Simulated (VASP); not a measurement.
Crystal: RbBi.

```
Bi Rb
1.0
     4.68527    0.00000    0.00000
     0.00000    4.68527    0.00000
     0.00000    0.00000    3.85888
Bi Rb
1 1
Direct
  0.00000 0.00000 0.00000
  0.50000 0.50000 0.50000
```

The cell comes from a database or a generator and needn't be the stable form of this composition.

| Quantity | Value |
| --- | --- |
| Program | VASP 6.6.1 |
| Task | single point |
| Functional | PBE |
| Potentials or basis | VASP PAW PBE potentials, release 64 (Bi_d, Rb_sv) |
| Cutoff | 520 eV |
| k mesh | 6 × 6 × 7 |
| Occupations | fermi-dirac, width 0.05 eV |
| Spin | no spin polarisation |

On this cell: pressure -0.4 GPa; largest force under 0.003 eV/Å; band gap on the k mesh none (metal or under the smearing width).

The same run follows on a disturbed copy (atoms moved at random, drawn with an rms of 0.05 Å):

```
Bi Rb
1.0
     4.68527    0.00000    0.00000
     0.00000    4.68527    0.00000
     0.00000    0.00000    3.85888
Bi Rb
1 1
Direct
  0.00093 0.00407 0.00317
  0.51257 0.49505 0.48295
```

Q: What does the disturbed cell give?

A: The energy (extrapolated to zero smearing) moves by +3.6 meV/atom; pressure -0.3 GPa; largest force 0.140 eV/Å; band gap on the k mesh none (metal or under the smearing width).

Forces on the atoms (eV/Å):
```
Bi   0.089 -0.068 -0.085
Rb  -0.089  0.068  0.085
```

Stress tensor (GPa, compression positive):
```
 0.34 -0.03 -0.03
-0.03  0.35  0.02
-0.03  0.02 -1.67
```

Caveats: spin-orbit coupling is left out, which moves the levels of the heavy elements.

Of two timed runs behind this (PBE single point; inputs of 2 atoms), the shorter took 30 s of wall time and the longer 89 s, on one MPI rank of AMD EPYC 9R45 (Zen 5). Launch command: `mpirun -np 1 vasp_std > vasp.out`. The hosts were shared with other jobs, which can slow a run.
